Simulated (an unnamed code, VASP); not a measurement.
# Cross-check of In2Se3 (P6_1) between VASP and the unnamed code, part 2 of 3

Wanted: the spread between two codes on one cell, functional and k mesh. Of the first pair: The structure shown is the start of the unnamed-code relaxation below; VASP solves that cell, so the two are compared at the walk's first step.

VASP 6.6.1 and the unnamed code.

So far: Starting point; the unnamed code: relaxation, LDA.

### Step 3. VASP: single point, LDA, start cell, pair 1

Level of this step: LDA; plane waves and PAW (In_d, Se) (VASP).

The same cell, functional (in two slightly different forms), mesh and smearing now go to VASP, with its own data sets.

Lines of VASP's logs that name or quote its potential files are left out.

Input file INCAR:

```
SYSTEM = In2Se3
PREC = Accurate
ENCUT = 400
EDIFF = 1E-06
NELM = 120
ISMEAR = -1
SIGMA = 0.01
LREAL = .FALSE.
ALGO = Normal
GGA = PW92
NBANDS = 156
LORBIT = 11
LWAVE = .FALSE.
LCHARG = .FALSE.
ISIF = 2
LASPH = .TRUE.
GGA_COMPAT = .FALSE.
EFERMI = MIDGAP
KPAR = 4
```

Input file POSCAR:

```
In2Se3
1.0
    7.2735710000      0.0000000000      0.0000000000
   -3.6367850000      6.2990970000      0.0000000000
    0.0000000000      0.0000000000     19.5425400000
In Se
12 18
Direct
    0.3295276419      0.9866672328      0.0004104891
    0.0133328183      0.3428606289      0.3337438225
    0.0081916561      0.6967082169      0.4719179800
    0.9918082655      0.3032919637      0.9719179800
    0.9866671033      0.6571395517      0.8337438225
    0.3428604994      0.3295277714      0.1670771558
    0.6571394222      0.6704724092      0.6670771558
    0.6704722797      0.0133329478      0.5004104891
    0.3114835295      0.0081917856      0.6385846466
    0.3032918342      0.3114836590      0.8052513133
    0.6885163921      0.9918083950      0.1385846466
    0.6967080874      0.6885165216      0.3052513133
    0.6901158985      0.0342912410      0.6354609994
    0.6377421805      0.6676762755      0.4534988287
    0.9330514542      0.2781310754      0.8266277055
    0.9700659953      0.6377423100      0.6201654954
    0.3441751738      0.3098841526      0.3021276661
    0.0669484674      0.7218691052      0.3266277055
    0.9657088101      0.6558248773      0.9687943328
    0.6676761460      0.0299340558      0.2868321620
    0.3098840231      0.9657089396      0.1354609994
    0.2781309459      0.3450795820      0.6599610388
    0.6549204691      0.9330515837      0.9932943722
    0.3450794525      0.0669485969      0.4932943722
    0.6558247478      0.6901160280      0.8021276661
    0.3323237756      0.9700661248      0.7868321620
    0.7218689757      0.6549205986      0.1599610388
    0.3622577411      0.3323239051      0.9534988287
    0.0299339263      0.3622578706      0.1201654954
    0.0342911115      0.3441753033      0.4687943328
```

Input file KPOINTS:

```
Automatic mesh
0
Gamma
4 4 2
0 0 0
```

Potentials, in the order of the species: In_d and Se (LDA family, release 64).

Started as:

```sh
mpirun -np 4 vasp_std
```

Numbers of over 12 decimals in the logs are rounded to 6 here.

The log of the run:

```text
[banner, memory and clock lines left out]
running    4 mpi-ranks, on    1 nodes
 distrk:  each k-point on    1 cores,    4 groups
 distr:  one band on    1 cores,    1 groups

 POSCAR found type information on POSCAR InSe
 POSCAR found :  2 types and      30 ions
|                                                                             |
|               ----> ADVICE to this user running VASP <----                  |
|                                                                             |
|     You have a (more or less) 'large supercell' and for larger cells it     |
|     might be more efficient to use real-space projection operators.         |
|     Therefore, try LREAL= Auto in the INCAR file.                           |
|     Mind: For very accurate calculation, you might also keep the            |
|     reciprocal projection scheme (i.e. LREAL=.FALSE.).                      |
|                                                                             |

|                                                                             |
|               ----> ADVICE to this user running VASP <----                  |
|                                                                             |
|     You enforced a specific xc type in the INCAR file but a different       |
|     [... a line on the potential file left out ...]
|     I HOPE YOU KNOW WHAT YOU ARE DOING!                                     |
|                                                                             |

 LDA part: xc-table for (Slater(with rela. corr.)+PW92), standard interpolation
 POSCAR, INCAR and KPOINTS ok, starting setup
 FFT: planning ... GRIDC
 FFT: planning ... GRID_SOFT
 FFT: planning ... GRID
 WAVECAR not read
 entering main loop
       N       E                     dE             d eps       ncg     rms          rms(c)
DAV:   1     0.262109937564E+04    0.26211E+04   -0.95947E+04  2512   0.150E+03
DAV:   2     0.361114065630E+03   -0.22600E+04   -0.21973E+04  2576   0.412E+02
DAV:   3    -0.895882928355E+02   -0.45070E+03   -0.43376E+03  2900   0.206E+02
DAV:   4    -0.130454633475E+03   -0.40866E+02   -0.40346E+02  3064   0.588E+01
DAV:   5    -0.131920487328E+03   -0.14659E+01   -0.14595E+01  3128   0.113E+01    0.211E+01
DAV:   6    -0.127781895365E+03    0.41386E+01   -0.72794E+00  3268   0.217E+01    0.119E+01
DAV:   7    -0.127444414688E+03    0.33748E+00   -0.44924E+00  3776   0.769E+00    0.247E+00
DAV:   8    -0.127383351880E+03    0.61063E-01   -0.82257E-01  3512   0.512E+00    0.201E+00
DAV:   9    -0.127386760182E+03   -0.34083E-02   -0.75761E-02  3336   0.671E-01    0.134E+00
DAV:  10    -0.127377819577E+03    0.89406E-02   -0.32904E-02  3296   0.123E+00    0.522E-01
DAV:  11    -0.127377569197E+03    0.25038E-03   -0.59847E-03  3472   0.370E-01    0.161E-01
DAV:  12    -0.127377608648E+03   -0.39450E-04   -0.50444E-04  4056   0.784E-02    0.120E-01
DAV:  13    -0.127377607599E+03    0.10488E-05   -0.54964E-05  3656   0.339E-02    0.399E-02
DAV:  14    -0.127377606169E+03    0.14297E-05   -0.11998E-05  2912   0.118E-02    0.173E-02
DAV:  15    -0.127377605967E+03    0.20220E-06   -0.30570E-06  2040   0.640E-03
   1 F= -.12737761E+03 E0= -.12737761E+03  d E =-.842434E-21
```

Hardware: 4 MPI ranks of Intel Xeon 6975P-C (Granite Rapids), shared host.

OUTCAR, selected parts (step 3):

```text
ion  position               nearest neighbor table
   1  0.330  0.987  0.000-  28 2.57  23 2.59  19 2.61  21 2.64  11 3.74
   2  0.013  0.343  0.334-  20 2.57  18 2.59  17 2.61  30 2.64   3 3.74
   3  0.008  0.697  0.472-  24 2.61  14 2.62  30 2.66  18 2.86  16 2.92   2 3.74   9 3.95  12 3.95

  LATTYP: Found a hexagonal cell.
 ALAT       =     7.2735710000
 C/A-ratio  =     2.6867875491

 Subroutine GETGRP returns: Found  6 space group operations
 (whereof  1 operations were pure point group operations)

The static configuration has the point symmetry C_1 .
 The point group associated with its full space group is C_6 .

 Found      8 irreducible k-points:

   k-points           NKPTS =      8   k-points in BZ     NKDIM =      8   number of bands    NBANDS=    156

   dimension x,y,z NGX =    48 NGY =   48 NGZ =  128
   dimension x,y,z NGXF=    96 NGYF=   96 NGZF=  256

   ENCUT  =  400.0 eV  29.40 Ry    5.42 a.u.  11.86 11.86 31.87*2*pi/ulx,y,z

   NELECT =     264.0000    total number of electrons

 k-points in reciprocal lattice and weights: Automatic mesh
   0.00000000  0.00000000  0.00000000       0.031
   0.25000000  0.00000000  0.00000000       0.188
   0.50000000  0.00000000  0.00000000       0.094
   0.25000000  0.25000000  0.00000000       0.188
   0.00000000  0.00000000  0.50000000       0.031
   0.25000000  0.00000000  0.50000000       0.188
   0.50000000  0.00000000  0.50000000       0.094
   0.25000000  0.25000000  0.50000000       0.188

 average (electrostatic) potential at core
       1 -97.4927       2 -97.4927       3 -97.4519       4 -97.4519       5 -97.4927
       6 -97.4926       7 -97.4927       8 -97.4926       9 -97.4519      10 -97.4519
      11 -97.4519      12 -97.4519      13 -61.0387      14 -60.8439      15 -60.8065
      16 -60.8439      17 -61.0387      18 -60.8065      19 -61.0388      20 -60.8439
      21 -61.0387      22 -60.8065      23 -60.8065      24 -60.8065      25 -61.0387
      26 -60.8439      27 -60.8065      28 -60.8439      29 -60.8439      30 -61.0388

 E-fermi :   3.0463

 k-point     1 :       0.0000    0.0000    0.0000
  band No.  band energies     occupation
    ...
    128       2.2776      2.00000
    129       2.4306      2.00000
    130       2.4306      2.00000
    131       2.4572      2.00000
    132       2.5968      2.00000
    133       3.4959      0.00000
    134       4.2813      0.00000
    135       4.3970      0.00000
    136       4.3970      0.00000
    137       4.5499      0.00000
    ...

 k-point     2 :       0.2500    0.0000    0.0000
  band No.  band energies     occupation
    ...
    128       2.2723      2.00000
    129       2.3463      2.00000
    130       2.3844      2.00000
    131       2.4323      2.00000
    132       2.4894      2.00000
    133       4.4656      0.00000
    134       4.5971      0.00000
    135       4.7599      0.00000
    136       4.8390      0.00000
    137       4.9365      0.00000
    ...

 k-point     3 :       0.5000    0.0000    0.0000
  band No.  band energies     occupation
    ...
    128       2.2842      2.00000
    129       2.3195      2.00000
    130       2.3362      2.00000
    131       2.3574      2.00000
    132       2.3586      2.00000
    133       4.4820      0.00000
    134       4.5658      0.00000
    135       4.7285      0.00000
    136       4.7684      0.00000
    137       4.8755      0.00000
    ...

  Total      -12.8787094    -12.8787084    -12.6379075     -0.0000011      0.0000000      0.0000000
  in kB      -23.0449590    -23.0449571    -22.6140719     -0.0000020      0.0000000      0.0000000
  external PRESSURE =     -22.9013293 kB  Pullay stress =       0.0000000 kB

  energy-cutoff  :      400.00
  volume of cell :      895.38
      direct lattice vectors                 reciprocal lattice vectors
     7.273571000  0.000000000  0.000000000     0.137484050  0.079376446  0.000000000
    -3.636785000  6.299097000  0.000000000     0.000000000  0.158752913  0.000000000
     0.000000000  0.000000000 19.542540000     0.000000000  0.000000000  0.051170421

 POSITION                                       TOTAL-FORCE (eV/Angst)
 -----------------------------------------------------------------------------------
     -1.19145      6.21511      0.00802         0.005848      0.022176      0.040128
     -1.14993      2.15971      6.52220        -0.022129     -0.006023      0.040128
     -2.47420      4.38863      9.22248        -0.026808     -0.001994     -0.001038
      6.11098      1.91047     18.99375         0.026808      0.001994     -0.001038
      4.78672      4.13939     16.29347         0.022129      0.006023      0.040128
      1.29540      2.07573      3.26511        -0.016281      0.016153      0.040128
      2.34139      4.22337     13.03638         0.016281     -0.016153      0.040128
      4.82824      0.08399      9.77929        -0.005848     -0.022176      0.040128
      2.23581      0.05160     12.47957        -0.011677     -0.024213     -0.001038
      1.07322      1.96207     15.73666         0.015131     -0.022219     -0.001038
      1.40098      6.24750      2.70830         0.011677      0.024213     -0.001038
      2.56357      4.33703      5.96539        -0.015131      0.022219     -0.001038
      4.89490      0.21600     12.41852        -0.037767     -0.027659     -0.051247
      2.21047      4.20576      8.86252         0.056276      0.049619     -0.073191
      5.77511      1.75197     16.15440         0.065348      0.037045      0.085349
      4.73651      4.01720     12.11961        -0.014833      0.073546     -0.073191
      1.37640      1.95199      5.90434        -0.005070      0.046537     -0.051247
     -2.13833      4.54712      6.38313        -0.065348     -0.037045      0.085349
      4.63906      4.13110     18.93270         0.042837     -0.018878     -0.051247
      4.74753      0.18856      5.60543         0.071109     -0.023927     -0.073191
     -1.25811      6.08309      2.64725         0.037767      0.027659     -0.051247
      0.76802      2.17369     12.89731         0.064756     -0.038070      0.085349
      1.37030      5.87738     19.41150         0.000592      0.075115      0.085349
      2.26648      0.42172      9.64023        -0.000592     -0.075115      0.085349
      2.26038      4.34711     15.67561         0.005070     -0.046537     -0.051247
     -1.11074      6.11054     15.37670        -0.071109      0.023927     -0.073191
      2.86876      4.12541      3.12604        -0.064756      0.038070      0.085349
      1.42632      2.09334     18.63379        -0.056276     -0.049619     -0.073191
     -1.09973      2.28190      2.34834         0.014833     -0.073546     -0.073191
     -1.00227      2.16799      9.16143        -0.042837      0.018878     -0.051247
 -----------------------------------------------------------------------------------
    total drift:                                0.004808     -0.003383     -0.000433

  FREE ENERGIE OF THE ION-ELECTRON SYSTEM (eV)
  ---------------------------------------------------
  free  energy   TOTEN  =      -127.3776059670 eV

  energy  without entropy=     -127.3776059670  energy(sigma->0) =     -127.37760597

 total charge
# of ion       s       p       d       tot
------------------------------------------
    1        0.831   0.684   9.909  11.425
    2        0.831   0.684   9.909  11.425
    3        0.812   0.627   9.910  11.349
    4        0.812   0.627   9.910  11.349
    5        0.831   0.684   9.909  11.425
    6        0.831   0.684   9.909  11.425
    7        0.831   0.684   9.909  11.425
    8        0.831   0.684   9.909  11.425
    9        0.812   0.627   9.910  11.349
   10        0.812   0.627   9.910  11.349
   11        0.812   0.627   9.910  11.349
   12        0.812   0.627   9.910  11.349
   13        1.479   2.325   0.023   3.827
   14        1.477   2.321   0.020   3.818
   15        1.480   2.317   0.021   3.818
   16        1.477   2.321   0.020   3.818
   17        1.479   2.325   0.023   3.827
   18        1.480   2.317   0.021   3.818
   19        1.479   2.325   0.023   3.827
   20        1.477   2.321   0.020   3.818
   21        1.479   2.325   0.023   3.827
   22        1.480   2.317   0.021   3.818
   23        1.480   2.317   0.021   3.818
   24        1.480   2.317   0.021   3.818
   25        1.479   2.325   0.023   3.827
   26        1.477   2.321   0.020   3.818
   27        1.480   2.317   0.021   3.818
   28        1.477   2.321   0.020   3.818
   29        1.477   2.321   0.020   3.818
   30        1.479   2.325   0.023   3.827
--------------------------------------------------
tot         36.474  49.641 119.302 205.417

[... 3 further parts left out ...]
```

The run ends at a pressure of -2.29 GPa, with forces up to 0.11 eV/Å.

### Step 4. Side by side

Known differences besides the potentials themselves: the data sets hold 444 valence electrons in the unnamed code (on its default PAW (the set named soft_2) files) and 264 in VASP; the cutoff is 420 eV in the unnamed code and 400 eV in VASP; VASP's log shows a relativistic correction to its local exchange, the unnamed code's none. Total energies have different zeros and are not compared.

Forces on 7 of the 30 atoms, those with the largest forces and the largest differences (eV/Å; atoms numbered as in POSCAR):

```csv
atom,"unnamed code x, y, z","VASP x, y, z"
Se15,"0.073, 0.049, 0.089","0.065, 0.037, 0.085"
Se18,"-0.073, -0.049, 0.089","-0.065, -0.037, 0.085"
Se20,"0.083, -0.024, -0.071","0.071, -0.024, -0.073"
Se22,"0.079, -0.038, 0.089","0.065, -0.038, 0.085"
Se23,"-0.006, 0.088, 0.089","0.001, 0.075, 0.085"
Se24,"0.006, -0.088, 0.089","-0.001, -0.075, 0.085"
Se27,"-0.079, 0.038, 0.089","-0.065, 0.038, 0.085"
```

The forces differ by 6.2 meV/Å r.m.s., which is 13.5 % of the r.m.s. force of 0.046 eV/Å (both taken over all components).

### Step 5. The unnamed code: relaxation, LDA

This run makes the geometry at which the two programs are then compared. The cell compared in this pair holds 820.33 Å³, against 895.38 Å³ for the pair before.

The structure compared here is the end of the unnamed-code relaxation.

This is the run of step 2 again, met here at its other cell.

(Part 2 of 3 ends here.)

[Lines on the potential files, build, host, timing and source positions are cut from VASP's logs without a mark.]

[Logs are printed without paths, hosts, clocks, repeated set-up lines and the standing remarks that a program may print on its own settings, such as how far it seeks lower states.]

[Hosts, paths, dates, database ids (printed as entryN), source tags and the programs' standing remarks are cut or masked in the printed files.]

[VASP runs that did not converge can be left out without a line of their own.]
